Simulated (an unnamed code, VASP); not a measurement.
# EuTiO3: VASP beside the unnamed code, part 2 of 3

Wanted: the spread between two codes on one cell, functional and k mesh.

VASP 6.6.1 and the unnamed code.

So far: Starting point; the unnamed code: relaxation of cell and atoms, PBEsol, DFT+U.

### 3. VASP: relaxation of cell and atoms, PBEsol, DFT+U

Level of this step: PBEsol, DFT+U (Eu f 6 eV, Ti d 4 eV), spin-polarised from a ferromagnetic start; plane waves and PAW (Eu, Ti_sv, O) (VASP).

The same cell, functional, mesh and smearing now go to VASP, with its own data sets and cutoff.

Lines of VASP's logs that name or quote its potential files are left out.

INCAR

```
SYSTEM = EuTiO3
PREC = Accurate
ENCUT = 520
EDIFF = 1E-07
NELM = 150
ISMEAR = 0
SIGMA = 0.03
LREAL = .FALSE.
ALGO = Normal
GGA = PS
NBANDS = 32
ISPIN = 2
MAGMOM = 7 1 0 0 0
LDAU = .TRUE.
LDAUTYPE = 2
LDAUL = 3 2 -1
LDAUU = 6 4 0
LDAUJ = 0 0 0
LDAUPRINT = 1
LASPH = .TRUE.
LMAXMIX = 6
AMIX = 0.2
BMIX = 1E-04
AMIX_MAG = 0.8
BMIX_MAG = 1E-04
LORBIT = 11
LWAVE = .FALSE.
LCHARG = .FALSE.
KPAR = 4
IBRION = 2
NSW = 50
ISIF = 3
EDIFFG = -0.002
```

POSCAR

```
EuTiO3
1.0
    3.9050000000      0.0000000000      0.0000000000
    0.0000000000      3.9050000000      0.0000000000
    0.0000000000      0.0000000000      3.9050000000
Eu Ti O
1 1 3
Direct
    0.0000000000      0.0000000000      0.0000000000
    0.5000000000      0.5000000000      0.5000000000
    0.5000000000      0.0000000000      0.5000000000
    0.0000000000      0.5000000000      0.5000000000
    0.5000000000      0.5000000000      0.0000000000
```

KPOINTS

```
Automatic mesh
0
Gamma
6 6 6
0 0 0
```

Potentials, in the order of the species: Eu, Ti_sv and O (PBE family, release 64).

Started as:

```sh
mpirun -np 4 vasp_std
```

Numbers of over 12 decimals in the logs are rounded to 6 here.

Log:

```text
[banner, memory and clock lines left out]
running    4 mpi-ranks, on    1 nodes
 distrk:  each k-point on    1 cores,    4 groups
 distr:  one band on    1 cores,    1 groups

 POSCAR found type information on POSCAR EuTiO
 POSCAR found :  3 types and       5 ions
|                                                                             |
|               ----> ADVICE to this user running VASP <----                  |
|                                                                             |
|     You enforced a specific xc type in the INCAR file but a different       |
|     [... a line on the potential file left out ...]
|     I HOPE YOU KNOW WHAT YOU ARE DOING!                                     |
|                                                                             |

 LDA part: xc-table for (Slater+PW92), standard interpolation
 POSCAR, INCAR and KPOINTS ok, starting setup
 FFT: planning ... GRIDC
 FFT: planning ... GRID_SOFT
 FFT: planning ... GRID
 WAVECAR not read
 entering main loop
       N       E                     dE             d eps       ncg     rms          rms(c)
DAV:   1     0.470150144304E+03    0.47015E+03   -0.20960E+04  3760   0.596E+03
DAV:   2     0.268527248383E+02   -0.44330E+03   -0.38569E+03  3680   0.805E+02
DAV:   3    -0.446809657725E+02   -0.71534E+02   -0.70526E+02  4312   0.221E+02
DAV:   4    -0.511135685816E+02   -0.64326E+01   -0.64192E+01  4912   0.496E+01
DAV:   5    -0.517125539111E+02   -0.59899E+00   -0.59852E+00  4392   0.150E+01    0.382E+01
DAV:   6    -0.495288792059E+02    0.21837E+01   -0.15849E+01  4304   0.430E+01    0.203E+01
DAV:   7    -0.481660411153E+02    0.13628E+01   -0.14436E+01  4280   0.335E+01    0.149E+01
DAV:   8    -0.482511329729E+02   -0.85092E-01   -0.24977E+00  4128   0.218E+01    0.123E+01
DAV:   9    -0.482415482649E+02    0.95847E-02   -0.41939E-01  4360   0.103E+01    0.934E+00
DAV:  10    -0.482487046863E+02   -0.71564E-02   -0.79457E-02  4288   0.310E+00    0.481E+00
DAV:  11    -0.482462375115E+02    0.24672E-02   -0.54069E-02  4112   0.399E+00    0.196E+00
DAV:  12    -0.482497174241E+02   -0.34799E-02   -0.20262E-02  4512   0.967E-01    0.527E-01
DAV:  13    -0.482500703665E+02   -0.35294E-03   -0.24985E-03  4552   0.830E-01    0.519E-01
DAV:  14    -0.482502692651E+02   -0.19890E-03   -0.78023E-04  4208   0.364E-01    0.423E-01
DAV:  15    -0.482502919923E+02   -0.22727E-04   -0.72718E-04  4160   0.280E-01    0.763E-02
DAV:  16    -0.482502972565E+02   -0.52642E-05   -0.20712E-04  4408   0.230E-01    0.443E-02
DAV:  17    -0.482503037821E+02   -0.65255E-05   -0.59117E-05  4488   0.675E-02    0.218E-02
DAV:  18    -0.482503050048E+02   -0.12227E-05   -0.14318E-05  4488   0.365E-02    0.168E-02
DAV:  19    -0.482503076670E+02   -0.26622E-05   -0.51124E-06  4040   0.197E-02    0.159E-02
DAV:  20    -0.482503084020E+02   -0.73498E-06   -0.26575E-06  4064   0.159E-02    0.650E-03
DAV:  21    -0.482503089824E+02   -0.58042E-06   -0.12506E-06  3720   0.104E-02    0.278E-03
DAV:  22    -0.482503090307E+02   -0.48329E-07   -0.34373E-07  2792   0.518E-03
   1 F= -.48250309E+02 E0= -.48250309E+02  d E =-.482503E+02  mag=     7.0000
 curvature:   0.00 expect dE= 0.000E+00 dE for cont linesearch  0.000E+00
 trial: gam= 0.00000 g(F)=  0.000E+00 g(S)=  0.158E-01 ort = 0.000E+00 (trialstep = 0.100E+01)
 search vector abs. value=  0.158E-01
 bond charge predicted
       N       E                     dE             d eps       ncg     rms          rms(c)
DAV:   1    -0.485041742225E+02   -0.25387E+00   -0.40291E+00  3616   0.248E+01    0.127E+01
DAV:   2    -0.483312916766E+02    0.17288E+00   -0.55010E-01  4224   0.152E+01    0.697E+00
DAV:   3    -0.482539896238E+02    0.77302E-01   -0.24900E-01  3760   0.829E+00    0.393E+00
DAV:   4    -0.482560289521E+02   -0.20393E-02   -0.39557E-02  4672   0.227E+00    0.110E+00
DAV:   5    -0.482490130952E+02    0.70159E-02   -0.19266E-02  4432   0.155E+00    0.181E+00
DAV:   6    -0.482491885169E+02   -0.17542E-03   -0.25438E-03  4208   0.369E-01    0.137E+00
DAV:   7    -0.482494463555E+02   -0.25784E-03   -0.25397E-03  4496   0.268E-01    0.102E+00
DAV:   8    -0.482501390250E+02   -0.69267E-03   -0.89069E-03  4568   0.464E-01    0.117E-01
DAV:   9    -0.482501833805E+02   -0.44356E-04   -0.89432E-04  4392   0.200E-01    0.169E-01
DAV:  10    -0.482501888945E+02   -0.55140E-05   -0.10573E-04  4128   0.710E-02    0.106E-01
DAV:  11    -0.482501602897E+02    0.28605E-04   -0.60145E-05  4304   0.593E-02    0.115E-01
DAV:  12    -0.482501673723E+02   -0.70826E-05   -0.12447E-05  3984   0.327E-02    0.178E-02
DAV:  13    -0.482501665089E+02    0.86348E-06   -0.36894E-06  4424   0.133E-02    0.151E-02
DAV:  14    -0.482501662617E+02    0.24712E-06   -0.10241E-06  3824   0.676E-03    0.100E-02
DAV:  15    -0.482501661585E+02    0.10323E-06   -0.35831E-07  2984   0.550E-03    0.410E-03
DAV:  16    -0.482501661181E+02    0.40372E-07   -0.34122E-07  3080   0.533E-03
   2 F= -.48250166E+02 E0= -.48250166E+02  d E =0.142913E-03  mag=     7.0000
 trial-energy change:    0.000143  1 .order   -0.000012   -0.015818    0.015794
 step:   0.4930(harm=  0.5004)  dis= 0.00000  next Energy=   -48.254190 (dE=-0.388E-02)
 bond charge predicted
       N       E                     dE             d eps       ncg     rms          rms(c)
DAV:   1    -0.483253355194E+02   -0.75169E-01   -0.10641E+00  3696   0.124E+01    0.164E+01
DAV:   2    -0.482702268775E+02    0.55109E-01   -0.21447E-01  4024   0.819E+00    0.508E+00
DAV:   3    -0.482591841604E+02    0.11043E-01   -0.35183E-02  4032   0.239E+00    0.378E+00
DAV:   4    -0.482552163468E+02    0.39678E-02   -0.12695E-02  4456   0.100E+00    0.117E+00
DAV:   5    -0.482537238061E+02    0.14925E-02   -0.52936E-03  4632   0.565E-01    0.189E+00
DAV:   6    -0.482537448836E+02   -0.21078E-04   -0.13618E-03  4448   0.202E-01    0.138E+00
DAV:   7    -0.482541101560E+02   -0.36527E-03   -0.20128E-03  4416   0.204E-01    0.478E-01
DAV:   8    -0.482541812689E+02   -0.71113E-04   -0.20597E-04  4400   0.166E-01    0.187E-01
DAV:   9    -0.482541819161E+02   -0.64716E-06   -0.57212E-05  4496   0.748E-02    0.861E-02
DAV:  10    -0.482541844027E+02   -0.24867E-05   -0.24534E-05  4312   0.434E-02    0.234E-02
DAV:  11    -0.482541857502E+02   -0.13475E-05   -0.37562E-06  4368   0.269E-02    0.155E-02
DAV:  12    -0.482541867420E+02   -0.99172E-06   -0.10116E-06  3768   0.146E-02    0.143E-02
DAV:  13    -0.482541866002E+02    0.14179E-06   -0.31975E-07  3096   0.503E-03    0.362E-03
DAV:  14    -0.482541866238E+02   -0.23609E-07   -0.24291E-07  2824   0.575E-03
   3 F= -.48254187E+02 E0= -.48254187E+02  d E =-.387759E-02  mag=     7.0000
 curvature:  -0.25 expect dE=-0.372E-06 dE for cont linesearch -0.372E-06
 trial: gam= 0.00000 g(F)=  0.151E-65 g(S)=  0.149E-05 ort =-0.153E-03 (trialstep = 0.899E+00)
 search vector abs. value=  0.149E-05
 reached required accuracy - stopping structural energy minimisation
```

Parts of OUTCAR (step 3):

```text
ion  position               nearest neighbor table
   1  0.000  0.000  0.000-   3 2.76   4 2.76   5 2.76   3 2.76   4 2.76   4 2.76   5 2.76   4 2.76
                             3 2.76   5 2.76   3 2.76   5 2.76
   2  0.500  0.500  0.500-   3 1.95   4 1.95   5 1.95   5 1.95   3 1.95   4 1.95
   3  0.500  0.000  0.500-   2 1.95   2 1.95   1 2.76   1 2.76   1 2.76   1 2.76
   4  0.000  0.500  0.500-   2 1.95   2 1.95   1 2.76   1 2.76   1 2.76   1 2.76
   5  0.500  0.500  0.000-   2 1.95   2 1.95   1 2.76   1 2.76   1 2.76   1 2.76

  LATTYP: Found a simple cubic cell.
 ALAT       =     3.9050000000

 Subroutine GETGRP returns: Found 48 space group operations
 (whereof 48 operations were pure point group operations)

The static configuration has the point symmetry O_h .

 Found     20 irreducible k-points:

   k-points           NKPTS =     20   k-points in BZ     NKDIM =     20   number of bands    NBANDS=     32

   dimension x,y,z NGX =    30 NGY =   30 NGZ =   30
   dimension x,y,z NGXF=    60 NGYF=   60 NGZF=   60

   ENCUT  =  520.0 eV  38.22 Ry    6.18 a.u.   7.26  7.26  7.26*2*pi/ulx,y,z

   NELECT =      47.0000    total number of electrons

 k-points in reciprocal lattice and weights: Automatic mesh
   0.00000000  0.00000000  0.00000000       0.005
   0.16666667  0.00000000  0.00000000       0.028
   0.33333333  0.00000000  0.00000000       0.028
   0.50000000  0.00000000  0.00000000       0.014
   0.16666667  0.16666667  0.00000000       0.056
   0.33333333  0.16666667  0.00000000       0.111
   0.50000000  0.16666667  0.00000000       0.056
   0.33333333  0.33333333  0.00000000       0.056
   0.50000000  0.33333333  0.00000000       0.056
[...]
0.50000000  0.50000000  0.33333333       0.028
   0.50000000  0.50000000  0.50000000       0.005

atom =   1  type =  1  l = 3

 onsite density matrix

spin component  1

  0.9801  0.0000 -0.0027 -0.0000  0.0000  0.0000  0.0000
  0.0000  0.9452  0.0000 -0.0000  0.0000  0.0000 -0.0000
 -0.0027  0.0000  0.9815  0.0000 -0.0000 -0.0000  0.0000
 -0.0000 -0.0000  0.0000  0.9780  0.0000 -0.0000 -0.0000
  0.0000  0.0000 -0.0000  0.0000  0.9815  0.0000  0.0027
  0.0000  0.0000 -0.0000 -0.0000  0.0000  0.9836  0.0000
  0.0000 -0.0000  0.0000 -0.0000  0.0027  0.0000  0.9801

spin component  2

  0.0021 -0.0000 -0.0013  0.0000 -0.0000 -0.0000 -0.0000
 -0.0000  0.0013 -0.0000  0.0000 -0.0000 -0.0000 -0.0000
 -0.0013 -0.0000  0.0028 -0.0000 -0.0000  0.0000 -0.0000
  0.0000  0.0000 -0.0000  0.0011  0.0000  0.0000 -0.0000
 -0.0000 -0.0000 -0.0000  0.0000  0.0028 -0.0000  0.0013
 -0.0000 -0.0000  0.0000  0.0000 -0.0000  0.0038 -0.0000
 -0.0000 -0.0000 -0.0000 -0.0000  0.0013 -0.0000  0.0021

 occupancies and eigenvectors

  o =  0.0011  v =  0.0000  0.0000  0.0000  0.0000  0.0000  0.0000  0.0000  0.0002  0.0000  0.0002 -1.0000  0.0002  0.0000 -0.0002      0.0000  0.0000  0.0000  0.0000  0.0000  0.0000  0.0000  0.0000  0.0000  0.0000  0.0000  0.0000  0.0000  0.0000
  o =  0.0011  v =  0.0000  0.0000  0.0000  0.0000  0.0000  0.0000  0.0000  0.7906  0.0000  0.6124  0.0003  0.0001 -0.0000 -0.0001      0.0000  0.0000  0.0000  0.0000  0.0000  0.0000  0.0000  0.0000  0.0000  0.0000  0.0000  0.0000  0.0000  0.0000
  o =  0.0011  v =  0.0000  0.0000  0.0000  0.0000  0.0000  0.0000  0.0000  0.0001  0.0000  0.0001 -0.0003 -0.6124 -0.0000  0.7906      0.0000  0.0000  0.0000  0.0000  0.0000  0.0000  0.0000  0.0000  0.0000  0.0000  0.0000  0.0000  0.0000  0.0000
  o =  0.0013  v =  0.0000  0.0000  0.0000  0.0000  0.0000  0.0000  0.0000  0.0000 -1.0000  0.0000 -0.0000 -0.0000 -0.0000  0.0000      0.0000  0.0000  0.0000  0.0000  0.0000  0.0000  0.0000  0.0000  0.0000  0.0000  0.0000  0.0000  0.0000  0.0000
  o =  0.0038  v =  0.0000  0.0000  0.0000  0.0000  0.0000  0.0000  0.0000  0.0030 -0.0000 -0.0039  0.0000  0.7906  0.0011  0.6124      0.0000  0.0000  0.0000  0.0000  0.0000  0.0000  0.0000  0.0000  0.0000  0.0000  0.0000  0.0000  0.0000  0.0000
  o =  0.0038  v =  0.0000  0.0000  0.0000  0.0000  0.0000  0.0000  0.0000 -0.6124 -0.0000  0.7906 -0.0000  0.0039 -0.0016  0.0030      0.0000  0.0000  0.0000  0.0000  0.0000  0.0000  0.0000  0.0000  0.0000  0.0000  0.0000  0.0000  0.0000  0.0000
  o =  0.0038  v =  0.0000  0.0000  0.0000  0.0000  0.0000  0.0000  0.0000  0.0010  0.0000 -0.0012 -0.0000  0.0009 -1.0000  0.0007      0.0000  0.0000  0.0000  0.0000  0.0000  0.0000  0.0000  0.0000  0.0000  0.0000  0.0000  0.0000  0.0000  0.0000
[...]
o =  0.1014  v =  0.0000  0.0000  0.0000  0.0000  0.0000  0.0000 -0.9973  0.0000  0.0736  0.0000      0.0000  0.0000  0.0000  0.0000  0.0000  0.0000  0.0000  0.0000  0.0000  0.0000
  o =  0.1014  v =  0.0000  0.0000  0.0000  0.0000  0.0000  1.0000  0.0000  0.0000  0.0000  0.0000      0.0000  0.0000  0.0000  0.0000  0.0000  0.0000  0.0000  0.0000  0.0000  0.0000
  o =  0.1147  v =  0.0000 -0.9949  0.0000  0.1013  0.0000  0.0000  0.0000  0.0000  0.0000  0.0000      0.0000  0.0000  0.0000  0.0000  0.0000  0.0000  0.0000  0.0000  0.0000  0.0000
  o =  0.1147  v =  0.0000  0.1013  0.0000  0.9949 -0.0000  0.0000  0.0000  0.0000  0.0000  0.0000      0.0000  0.0000  0.0000  0.0000  0.0000  0.0000  0.0000  0.0000  0.0000  0.0000
  o =  0.1147  v =  1.0000  0.0000  0.0000  0.0000  0.0000  0.0000  0.0000  0.0000  0.0000  0.0000      0.0000  0.0000  0.0000  0.0000  0.0000  0.0000  0.0000  0.0000  0.0000  0.0000
  o =  0.2498  v =  0.0000  0.0000  0.0000  0.0000  0.0000  0.0000 -0.0000  0.0202  0.0000 -0.9998      0.0000  0.0000  0.0000  0.0000  0.0000  0.0000  0.0000  0.0000  0.0000  0.0000
  o =  0.2498  v =  0.0000  0.0000  0.0000  0.0000  0.0000  0.0000  0.0000  0.9998  0.0000  0.0202      0.0000  0.0000  0.0000  0.0000  0.0000  0.0000  0.0000  0.0000  0.0000  0.0000
  o =  0.2517  v =  0.0000 -0.0000  0.0315 -0.0000 -0.9995  0.0000  0.0000  0.0000  0.0000  0.0000      0.0000  0.0000  0.0000  0.0000  0.0000  0.0000  0.0000  0.0000  0.0000  0.0000
  o =  0.2517  v =  0.0000  0.0000  0.9995 -0.0000  0.0315  0.0000  0.0000  0.0000  0.0000  0.0000      0.0000  0.0000  0.0000  0.0000  0.0000  0.0000  0.0000  0.0000  0.0000  0.0000

 average (electrostatic) potential at core
       1 -34.2421       2 -77.4786       3 -69.6557       4 -69.6557       5 -69.6557

 E-fermi :   5.7333

 spin component 1
 k-point     1 :       0.0000    0.0000    0.0000
  band No.  band energies     occupation
    ...
     23       5.4621      1.00000
     24       5.5370      1.00000
     25       5.5872      1.00000
     26       5.5872      1.00000
     27       5.5872      1.00000
     28       6.0906      0.00000
     29       6.0906      0.00000
     30       6.0906      0.00000
     31       8.1639      0.00000
     32       8.1639      0.00000

 k-point     2 :       0.1667    0.0000    0.0000
  band No.  band energies     occupation
    ...
     23       5.4393      1.00000
     24       5.4652      1.00000
     25       5.4778      1.00000
     26       5.4995      1.00000
     27       5.4995      1.00000
     28       6.2264      0.00000
     29       6.6888      0.00000
     30       6.6888      0.00000
     31       8.2131      0.00000
     32       8.7618      0.00000

 k-point     3 :       0.3333    0.0000    0.0000
  band No.  band energies     occupation
    ...
     23       5.3697      1.00000
     24       5.3719      1.00000
     25       5.3719      1.00000
     26       5.4754      1.00000
     27       5.4754      1.00000
     28       6.4595      0.00000
     29       7.6375      0.00000
     30       7.6375      0.00000
     31       8.2281      0.00000
     32       9.7812      0.00000

 k-point     4 :       0.5000    0.0000    0.0000
  band No.  band energies     occupation
    ...
     23       5.3336      1.00000
     24       5.3443      1.00000
     25       5.3443      1.00000
     26       5.4714      1.00000
     27       5.4714      1.00000
     28       6.5703      0.00000
     29       8.0774      0.00000
     30       8.0774      0.00000
     31       8.2321      0.00000
     32      10.2958      0.00000

 k-point     5 :       0.1667    0.1667    0.0000
  band No.  band energies     occupation
    ...
     23       5.4018      1.00000
     24       5.4307      1.00000
     25       5.4388      1.00000
     26       5.4841      1.00000
     27       5.5395      1.00000
     28       6.6904      0.00000
     29       6.8036      0.00000
     30       6.9302      0.00000
     31       8.5487      0.00000
     32       9.2598      0.00000

 k-point     6 :       0.3333    0.1667    0.0000
  band No.  band energies     occupation
    ...
     23       5.3658      1.00000
     24       5.3694      1.00000
     25       5.4360      1.00000
     26       5.4673      1.00000
     27       5.4780      1.00000
     28       6.8725      0.00000
     29       7.6491      0.00000
     30       7.6522      0.00000
     31       8.6624      0.00000
     32      10.2013      0.00000

  Total       -0.0071664     -0.0071664     -0.0071664      0.0000000      0.0000000      0.0000000
  in kB       -0.1907980     -0.1907980     -0.1907980      0.0000000      0.0000000      0.0000000
  external PRESSURE =      -0.1907980 kB  Pullay stress =       0.0000000 kB

  energy-cutoff  :      520.00
  volume of cell :       60.18
      direct lattice vectors                 reciprocal lattice vectors
     3.918732171  0.000000000  0.000000000     0.255184574 -0.000000000  0.000000000
     0.000000000  3.918732171  0.000000000    -0.000000000  0.255184574 -0.000000000
    -0.000000000  0.000000000  3.918732171    -0.000000000 -0.000000000  0.255184574

 POSITION                                       TOTAL-FORCE (eV/Angst)
 -----------------------------------------------------------------------------------
      0.00000      0.00000      0.00000         0.000000     -0.000000      0.000000
      1.95937      1.95937      1.95937        -0.000000      0.000000      0.000000
      1.95937      0.00000      1.95937        -0.000000      0.000000      0.000000
     -0.00000      1.95937      1.95937        -0.000000      0.000000      0.000000
      1.95937      1.95937      0.00000         0.000000     -0.000000      0.000000
 -----------------------------------------------------------------------------------
    total drift:                                0.000000      0.000000     -0.000000

  FREE ENERGIE OF THE ION-ELECTRON SYSTEM (eV)
  ---------------------------------------------------
  free  energy   TOTEN  =       -48.2541866238 eV

  energy  without entropy=      -48.2541866238  energy(sigma->0) =      -48.25418662

 reached required accuracy - stopping structural energy minimisation

 total charge
# of ion       s       p       d       f       tot
--------------------------------------------------
    1        2.014   5.760   0.229   6.838  14.842
    2        2.239   6.332   1.622   0.000  10.193
    3        1.558   3.481   0.000   0.000   5.039
    4        1.558   3.481   0.000   0.000   5.039
    5        1.558   3.481   0.000   0.000   5.039
--------------------------------------------------
tot          8.928  22.535   1.852   6.838  40.153

 magnetization (x)
# of ion       s       p       d       f       tot
--------------------------------------------------
    1       -0.015  -0.108   0.033   6.807   6.717
    2        0.000   0.001   0.043   0.000   0.045
    3       -0.001  -0.020   0.000   0.000  -0.020
    4       -0.001  -0.020   0.000   0.000  -0.020
    5       -0.001  -0.020   0.000   0.000  -0.020
--------------------------------------------------
tot         -0.016  -0.167   0.077   6.807   6.701

[... 6 further parts left out ...]
```

CONTCAR:

```
EuTiO3
   1.00000000000000
     3.9187321714595735    0.0000000000000000    0.0000000000000000
     0.0000000000000000    3.9187321714595735    0.0000000000000000
    -0.0000000000000000    0.0000000000000000    3.9187321714595735
  Eu              Ti              O
     1     1     3
Direct
     0.0000000000000000    0.0000000000000000    0.0000000000000000
     0.5000000000000000    0.5000000000000000    0.5000000000000000
     0.5000000000000000    0.0000000000000000    0.5000000000000000
     0.0000000000000000    0.5000000000000000    0.5000000000000000
     0.5000000000000000    0.5000000000000000    0.0000000000000000
```

The cell holds one magnetic atom, so no antiferromagnetic order fits into it.

### 4. Side by side

Known differences besides the PAW data sets themselves: U acts on the PAW sphere in VASP and on atomic orbitals in the unnamed code, so only states and trends compare; both relaxations stop at a tolerance, which leaves soft axes loose, and VASP keeps its plane-wave basis; the cutoff is 420 eV in the unnamed code and 520 eV in VASP; the unnamed code makes its cores anew for this functional, VASP keeps those of its PBE data sets; the unnamed code adds a Pulay correction to the stress that steers its cell, VASP none; site moments are counted in spheres of each program's own size. Total energies have different zeros and are not compared.

The two programs side by side:

```tsv
quantity	unnamed code	VASP	difference
volume (Å³)	59.35	60.18	-1.38 %
edge a after relaxation, in the typed setting (Å)	3.901	3.919	-0.46 %
total moment (μB)	7.00	7.00	0.00
moment on Eu1 (μB)	6.82	6.72	+0.10
```

The walks stopped with 0.00 GPa left in the unnamed code and -0.02 GPa in VASP; each walk ends within a tolerance, so the volume difference is uncertain by about these residues over the bulk modulus, most in soft cells.

(Continued in part 3 of 3.)

[Lines on the potential files, build, host, timing and source positions are cut from VASP's logs without a mark.]

[Logs are printed without paths, hosts, clocks, repeated set-up lines and the standing remarks that a program may print on its own settings, such as how far it seeks lower states.]

[Hosts, paths, dates, database ids (printed as entryN), source tags and the programs' standing remarks are cut or masked in the printed files.]
